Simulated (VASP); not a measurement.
Here is the system:

```cif
data_Sr4Te4
_chemical_formula_sum 'Sr4 Te4'
_space_group_name_H-M_alt 'Fm-3m'
_space_group_IT_number 225
_space_group_name_Hall '-F 4 2 3'
_cell_length_a 6.61583
_cell_length_b 6.61583
_cell_length_c 6.61583
_cell_angle_alpha 90.000
_cell_angle_beta 90.000
_cell_angle_gamma 90.000
loop_
_atom_site_label
_atom_site_type_symbol
_atom_site_symmetry_multiplicity
_atom_site_Wyckoff_symbol
_atom_site_fract_x
_atom_site_fract_y
_atom_site_fract_z
_atom_site_occupancy
Sr1 Sr 4 a 0.00000 0.00000 0.00000 1
Te1 Te 4 b 0.50000 0.50000 0.50000 1
```
(The calculation used a cell of 2 atoms; values per cell refer to that cell.)

Calculation: PBEsol GGA, VASP's PBE PAW potentials (set 64) (plane waves; VASP). Run with 520 eV cut-off, 7×7×7 Γ-centred mesh, Gaussian smearing of 0.050 eV, potentials Sr_sv Te.

**Question.** Give the energy at these volumes per atom, relative to the lowest: 34.03, 35.11, 36.20, 37.28, 38.37 Å³.

**Answer.** 16.1, 3.8, 0.0, 3.5, 13.1 meV/atom. A third-order Birch-Murnaghan fit gives B0 = 35.6 GPa and B0′ = 4.2.

Measured: bulk modulus 39.5 GPa (computed value off by -9.9 %), a 6.659 Å (computed value off by -0.6 %), as given by S. C. Rakesh Roshan et al., ACS Applied Energy Materials (2021), arXiv:2110.13857. The calculation is for a static lattice, while the measured bulk modulus, a hold thermal and zero-point effects, which expand and soften the crystal. They can explain part of the difference in a, but not the bulk modulus, whose static value is already below the measured one.

The compound is SrTe in the rock salt structure. It was relaxed first.
